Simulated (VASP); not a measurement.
# LaBr3 (P-6m2) in VASP: notebook

One crystal, LaBr3, is run at these levels: PBE; tasks: single point, relaxation of cell and atoms.

Program: VASP 6.6.1. These are calculated values, not measurements. Logs are shortened: lines on timing, memory, paths and dates and some standing lists are left out, and cuts for length are marked.

## 1. The cell of the first run

Symmetry: P-6m2, No. 187, hexagonal system. Conventional cell: a = 4.795 Å, b = 4.795 Å, c = 6.713 Å, α = 90.00°, β = 90.00°, γ = 120.00°. La (site symmetry -6m2) has 8 Br at 3.17 to 3.36 Å as nearest neighbours. Br (site symmetry -6m2) is surrounded by 6 Br at 3.31 Å and 2 La at 3.36 Å. Br (site symmetry 3m) has 4 Br at 3.09 to 3.31 Å and 3 La at 3.17 Å as nearest neighbours.

The cell was built by a generator and needn't be a form met in nature.

## 2. Single point, PBE (species swapped into the LiZn3 type (P-6m2, No. 187))

INCAR reads:

```
SYSTEM = LaBr3
  PREC = Accurate
  ENCUT = 520
  EDIFF = 1E-7
  ISMEAR = 0
  SIGMA = 0.02
  LREAL = .FALSE.
  LASPH = .TRUE.
  NELM = 100
  ALGO = Normal
  ISIF = 2
  LWAVE = .FALSE.
  LCHARG = .FALSE.
  GGA = PE
  NBANDS = 24
```

KPOINTS reads:

```
Automatic mesh
0
G
  6 6 4
  0 0 0
```

POSCAR reads:

```
LaBr3
1.0
    4.7952444489      0.0000000000      0.0000000000
   -2.3976222245      4.1528035101      0.0000000000
    0.0000000000      0.0000000000      6.7126263471
La Br
1 3
Direct
    0.0000000000      0.0000000000      0.0000000000
    0.0000000000      0.0000000000      0.5000000000
    0.6666666667      0.3333333333      0.2302414740
    0.6666666667      0.3333333333      0.7697585260
```

Potentials or basis: VASP PAW PBE potentials, release 64 (La, Br).

Launch:

```sh
$ cat potpaw_PBE.64/La/POTCAR potpaw_PBE.64/Br/POTCAR > POTCAR
$ mpirun -np 1 vasp_std > vasp.out
```

OUTCAR:

```text
SYSTEM = LaBr3
   PREC = Accurate
   ENCUT = 520
   EDIFF = 1E-7
   ISMEAR = 0
   LREAL = .FALSE.
   LASPH = .TRUE.
   NELM = 100
   ISIF = 2
   GGA = PE

 ion  position               nearest neighbor table
   1  0.000  0.000  0.000-   3 3.17   4 3.17   3 3.17   4 3.17   3 3.17   4 3.17
   2  0.000  0.000  0.500-
   3  0.667  0.333  0.230-   1 3.17   1 3.17   1 3.17
   4  0.667  0.333  0.770-   1 3.17   1 3.17   1 3.17

  LATTYP: Found a hexagonal cell.
 ALAT       =     4.7952444489
 C/A-ratio  =     1.3998507101

  Lattice vectors:

 A1 = (   4.7952444489,   0.0000000000,   0.0000000000)
 A2 = (  -2.3976222245,   4.1528035101,   0.0000000000)
 A3 = (   0.0000000000,   0.0000000000,   6.7126263471)

Analysis of symmetry for initial positions (statically):
=====================================================================
 Subroutine PRICEL returns:
 Original cell was already a primitive cell.

 Routine SETGRP: Setting up the symmetry group for a
 hexagonal supercell.

 Subroutine GETGRP returns: Found 12 space group operations
 (whereof 12 operations were pure point group operations)
 out of a pool of 24 trial point group operations.

The static configuration has the point symmetry D_3h.

Analysis of symmetry for dynamics (positions and initial velocities):
=====================================================================
 Subroutine PRICEL returns:
 Original cell was already a primitive cell.

 Routine SETGRP: Setting up the symmetry group for a
 hexagonal supercell.

 Subroutine GETGRP returns: Found 12 space group operations
 (whereof 12 operations were pure point group operations)
 out of a pool of 24 trial point group operations.

The dynamic configuration has the point symmetry D_3h.

 Subroutine INISYM returns: Found 12 space group operations
 (whereof 12 operations are pure point group operations),
 and found     1 'primitive' translations

----------------------------------------------------------------------------------------

                                     Primitive cell

  volume of cell :     133.6733

  direct lattice vectors                    reciprocal lattice vectors
     4.795244449  0.000000000  0.000000000     0.208539942  0.120400592  0.000000000
    -2.397622225  4.152803510  0.000000000     0.000000000  0.240801183  0.000000000
     0.000000000  0.000000000  6.712626347     0.000000000  0.000000000  0.148972987

  length of vectors
     4.795244449  4.795244449  6.712626347     0.240801183  0.240801183  0.148972987

  position of ions in fractional coordinates (direct lattice)
     0.000000000  0.000000000  0.000000000
     0.000000000  0.000000000  0.500000000
     0.666666667  0.333333333  0.230241474
     0.666666667  0.333333333  0.769758526

  ion indices of the primitive-cell ions
   primitive index   ion index
                 1           1
                 2           2
                 3           3
                 4           4

----------------------------------------------------------------------------------------

 KPOINTS: Automatic mesh

Automatic generation of k-mesh.
 Grid dimensions read from file:
 generate k-points for:    6    6    4

 Generating k-lattice:

  Cartesian coordinates                     Fractional coordinates (reciprocal lattice)
     0.034756657  0.020066765  0.000000000     0.166666667  0.000000000  0.000000000
     0.000000000  0.040133531  0.000000000     0.000000000  0.166666667  0.000000000
     0.000000000  0.000000000  0.037243247     0.000000000  0.000000000  0.250000000

  Length of vectors
     0.040133531  0.040133531  0.037243247

  Shift w.r.t. Gamma in fractional coordinates (k-lattice)
     0.000000000  0.000000000  0.000000000

 Subroutine IBZKPT returns following result:
 ===========================================

 Found     21 irreducible k-points:

 Following reciprocal coordinates:
            Coordinates               Weight
  0.000000  0.000000  0.000000      1.000000
  0.166667 -0.000000  0.000000      6.000000
  0.333333 -0.000000  0.000000      6.000000
  0.500000 -0.000000  0.000000      3.000000
  0.166667  0.166667  0.000000      6.000000
  0.333333  0.166667  0.000000     12.000000
[... 13 lines left out ...]
  0.333333  0.166667  0.500000     12.000000
  0.333333  0.333333  0.500000      2.000000
   k-points           NKPTS =     21   k-points in BZ     NKDIM =     21   number of bands    NBANDS=     24
   number of dos      NEDOS =    301   number of ions     NIONS =      4
   total plane-waves  NPLWV =  64800
   dimension x,y,z NGX =    36 NGY =   36 NGZ =   50
   dimension x,y,z NGXF=    72 NGYF=   72 NGZF=  100
   ions per type =               1   3
   NGX,Y,Z   is equivalent  to a cutoff of  12.48, 12.48, 12.38 a.u.
   NGXF,Y,Z  is equivalent  to a cutoff of  24.96, 24.96, 24.77 a.u.
 SYSTEM =  LaBr3
   PREC   = accura    normal or accurate (medium, high low for compatibility)
   ISTART =      0    job   : 0-new  1-cont  2-samecut
   ICHARG =      2    charge: 1-file 2-atom 10-const
   ISPIN  =      1    spin polarized calculation?
   LNONCOLLINEAR =      F non collinear calculations
   LSORBIT =      F    spin-orbit coupling
   LASPH  =      T    aspherical Exc in radial PAW
   ENCUT  =  520.0 eV  38.22 Ry    6.18 a.u.   8.92  8.92 12.48*2*pi/ulx,y,z
   NELM   =    100;   NELMIN=  2; NELMDL= -5     # of ELM steps
   EDIFF  = 0.1E-06   stopping-criterion for ELM
   LREAL  =      F    real-space projection
   EDIFFG = 0.1E-05   stopping-criterion for IOM
   NSW    =      0    number of steps for IOM
   IBRION =     -1    ionic relax: 0-MD 1-quasi-New 2-CG
   NFREE  =      0    steps in history (QN), initial steepest desc. (CG)
   ISIF   =      2    stress and relaxation
   ISYM   =      2    0-nonsym 1-usesym 2-fastsym
   POTIM  = 0.5000    time-step for ionic-motion
   TEBEG  =    0.0;   TEEND  =   0.0 temperature during run
   PSTRESS=    0.0 pullay stress
   NELECT =      32.0000    total number of electrons
   NUPDOWN=      -1.0000    fix difference up-down
   EMIN   =  10.00;   EMAX   =-10.00  energy-range for DOS
   EFERMI =   0.00;   METHOD = LEGACY
   ISMEAR =     0;   SIGMA  =   0.02  broadening in eV -4-tet -1-fermi 0-gaus
   EFERMI_NEDOS =   21; number of points for ismear=-14 and -15
   IALGO  =     38    algorithm
   IMIX   =      4    mixing-type and parameters
     AMIX     =   0.40;   BMIX     =  1.00
     AMIX_MAG =   1.60;   BMIX_MAG =  1.00
  volume/ion in A,a.u.               =      33.42       225.52
  Fermi-wavevector in a.u.,A,eV,Ry     =   1.016506  1.920918 14.058689  1.033284
  Thomas-Fermi vector in A             =   2.149854
   LORBIT       =      0    0 simple, 1 ext, 2 COOP (PROOUT), +10 PAW based schemes
   GGA     = PE    functional components
   LHFCALC =     F    Hartree Fock is set to
   AEXX    =    0.0000 exact exchange contribution
   IVDW    =     0    specifies the selected vdW correction
   LEPSILON=     F    determine dielectric tensor
   LRPA    =     F    only Hartree local field effects (RPA)
 non-spin polarized calculation
 Gauss-broadening in eV      SIGMA  =   0.02
  energy-cutoff  :      520.00
  volume of cell :      133.67
 maximum number of plane-waves:      3631
 NGX is ok and might be reduce to    36
   NGX = 17   NGY = 17   NGZ = 25

 number of electron      31.9999997 magnetization

 Free energy of the ion-electron system (eV)
  ---------------------------------------------------
  ext. energy  EPLUGINS =         0.00000000
  ---------------------------------------------------
  free energy    TOTEN  =       -15.59529982 eV

  energy without entropy =      -15.59529982  energy(sigma->0) =      -15.59529982

 E-fermi :   2.8855     XC(G=0):  -8.3368

 val. band max:        2.7166746569   @ k =   0.5000  -0.0000   0.5000
 cond. band min:       3.9679232188   @ k =   0.0000   0.0000   0.0000
 fundamental gap:      1.2512485619
 Fermi energy:         2.8854676074

 k-point     1 :       0.0000    0.0000    0.0000
  band No.  band energies     occupation
      1     -30.4831      2.00000
      2     -14.1501      2.00000
      3     -14.1313      2.00000
      4     -14.1313      2.00000
      5     -12.2859      2.00000
      6     -11.2599      2.00000
[... 16 lines left out ...]
     23       4.5444      0.00000
     24       5.3279      0.00000

 k-point     2 :       0.1667   -0.0000    0.0000
  band No.  band energies     occupation
      1     -30.4814      2.00000
      2     -14.2287      2.00000
      3     -14.1396      2.00000
      4     -14.1186      2.00000
      5     -12.1596      2.00000
      6     -11.3078      2.00000
[... 16 lines left out ...]
     23       4.5574      0.00000
     24       5.1776      0.00000

 k-point     3 :       0.3333   -0.0000    0.0000
  band No.  band energies     occupation
      1     -30.4779      2.00000
      2     -14.3972      2.00000
      3     -14.1562      2.00000
      4     -14.0524      2.00000
      5     -11.9223      2.00000
      6     -11.4067      2.00000
[... 16 lines left out ...]
     23       4.5934      0.00000
     24       4.8420      0.00000

 k-point     4 :       0.5000   -0.0000    0.0000
  band No.  band energies     occupation
      1     -30.4761      2.00000
      2     -14.4720      2.00000
      3     -14.1644      2.00000
      4     -14.0176      2.00000
      5     -11.8055      2.00000
      6     -11.4578      2.00000
[... 16 lines left out ...]
     23       4.6151      0.00000
     24       4.7050      0.00000

 k-point     5 :       0.1667    0.1667    0.0000
  band No.  band energies     occupation
      1     -30.4787      2.00000
      2     -14.3508      2.00000
      3     -14.1600      2.00000
      4     -14.0694      2.00000
      5     -11.9796      2.00000
      6     -11.3815      2.00000
[... 370 lines left out ...]
 k-point    19 :       0.1667    0.1667    0.5000
  band No.  band energies     occupation
      1     -30.4787      2.00000
      2     -14.3453      2.00000
      3     -14.1597      2.00000
      4     -14.1083      2.00000
      5     -11.8182      2.00000
      6     -11.5604      2.00000
[... 16 lines left out ...]
     23       4.4655      0.00000
     24       5.0834      0.00000

 k-point    20 :       0.3333    0.1667    0.5000
  band No.  band energies     occupation
      1     -30.4761      2.00000
      2     -14.4487      2.00000
      3     -14.1843      2.00000
      4     -14.0504      2.00000
      5     -11.6838      2.00000
      6     -11.5979      2.00000
[... 16 lines left out ...]
     23       4.4527      0.00000
     24       4.7110      0.00000

 k-point    21 :       0.3333    0.3333    0.5000
  band No.  band energies     occupation
      1     -30.4752      2.00000
      2     -14.4657      2.00000
      3     -14.2106      2.00000
      4     -14.0304      2.00000
      5     -11.6381      2.00000
      6     -11.6118      2.00000
[... 16 lines left out ...]
     23       4.4385      0.00000
     24       4.4797      0.00000

------------------------ aborting loop because EDIFF is reached ----------------------------------------

  FORCE on cell =-STRESS in cart. coord.  units (eV):
  Direction    XX          YY          ZZ          XY          YZ          ZX
  --------------------------------------------------------------------------------------
  -------------------------------------------------------------------------------------
  Total       -0.0301178     -0.0301178      0.0100073      0.0000000     -0.0000000      0.0000000
  in kB       -0.3609849     -0.3609849      0.1199452      0.0000000     -0.0000000      0.0000000
  external PRESSURE =      -0.2006749 kB  Pullay stress =       0.0000000 kB

 VOLUME and BASIS-vectors are now :
 -----------------------------------------------------------------------------
  energy-cutoff  :      520.00
  volume of cell :      133.67
      direct lattice vectors                 reciprocal lattice vectors
     4.795244449  0.000000000  0.000000000     0.208539942  0.120400592  0.000000000
    -2.397622225  4.152803510  0.000000000     0.000000000  0.240801183  0.000000000
     0.000000000  0.000000000  6.712626347     0.000000000  0.000000000  0.148972987

 POSITION                                       TOTAL-FORCE (eV/Angst)
 -----------------------------------------------------------------------------------
      0.00000      0.00000      0.00000        -0.000000     -0.000000      0.000000
      0.00000      0.00000      3.35631        -0.000000     -0.000000      0.000000
      2.39762      1.38427      1.54552         0.000000      0.000000      0.000787
      2.39762      1.38427      5.16710         0.000000      0.000000     -0.000787
 -----------------------------------------------------------------------------------
    total drift:                               -0.000000      0.000000      0.000000

  FREE ENERGIE OF THE ION-ELECTRON SYSTEM (eV)
  ---------------------------------------------------
  free  energy   TOTEN  =       -15.5952998246 eV

  energy  without entropy=      -15.5952998246  energy(sigma->0) =      -15.59529982
```

Run time: 40 s. Hardware: 1 thread of Intel Xeon 6975P-C (Granite Rapids), shared host; peak memory 0.28 GiB.

What came out:

| Quantity | Value |
| --- | --- |
| Free energy | -15.5953 eV |
| Pressure | 0.0 GPa |
| Band gap on the k mesh | 1.25 eV, indirect (least direct gap 1.31 eV) |

Caveat: spin-orbit coupling is left out, which moves the levels of the heavy elements.

## 3. Relaxation of cell and atoms, PBE (species swapped into the LiZn3 type (P-6m2, No. 187))

INCAR reads:

```
ALGO     = Normal         # electronic algorithm
EDIFF    = 1E-6           # SCF threshold, eV
EDIFFG   = -0.01          # ionic threshold
ENCUT    = 600            # plane-wave cutoff, eV
GGA      = PE             # functional
IBRION   = 2              # ionic algorithm
ISIF     = 3              # what is computed and relaxed
ISMEAR   = 0              # smearing method
LASPH    = T              # aspherical terms in the spheres
LCHARG   = F              # write CHGCAR
LREAL    = F              # projectors in reciprocal space
LWAVE    = F              # write WAVECAR
NELM     = 100            # most SCF steps
NSW      = 100            # ionic steps
PREC     = Accurate       # precision mode
SIGMA    = 0.02           # smearing width, eV
```

KPOINTS reads:

```
k-points
0
Gamma
  6 6 4
```

POSCAR is that of step 2.

Potentials or basis: VASP PAW PBE potentials, release 64 (La, Br).

Launch:

```sh
$ cat potpaw_PBE.64/La/POTCAR potpaw_PBE.64/Br/POTCAR > POTCAR
$ mpirun -np 1 vasp_std > vasp.out
```

Wall time 53 s (1 thread of Intel Xeon 6975P-C (Granite Rapids), shared host); peak memory 0.32 GiB.

Results (log left out):

```yaml
Free_energy: -15.5957 eV
Pressure_after_relaxing: 0.0 GPa
Band_gap_on_the_k_mesh: 1.25 eV, indirect (least direct gap 1.31 eV)
```

Final structure:
```
La Br
1.0
     4.79524    0.00000    0.00000
    -2.39762    4.15280    0.00000
     0.00000    0.00000    6.71263
La Br
1 3
Cartesian
  0.0000 0.0000 0.0000
  0.0000 0.0000 3.3563
  2.3976 1.3843 1.5455
  2.3976 1.3843 5.1671
```

Levels at points of the mesh, in eV from the valence-band top:
```tsv
k point	band 14	band 15	band 16	band 17	band 18	band 19
(0.00, 0.00, 0.00)	-0.80	-0.80	-0.06	1.25	1.61	1.70
(0.50, 0.00, 0.00)	-0.64	-0.56	-0.44	1.39	1.53	1.63
(0.00, 0.00, 0.50)	-1.53	-0.53	-0.53	1.28	1.62	1.65
(0.50, 0.00, 0.50)	-1.52	-0.21	0.00	1.43	1.49	1.61
```

Caveat: the relaxation stopped at its first step, so nothing moved; spin-orbit coupling is left out, which moves the levels of the heavy elements.
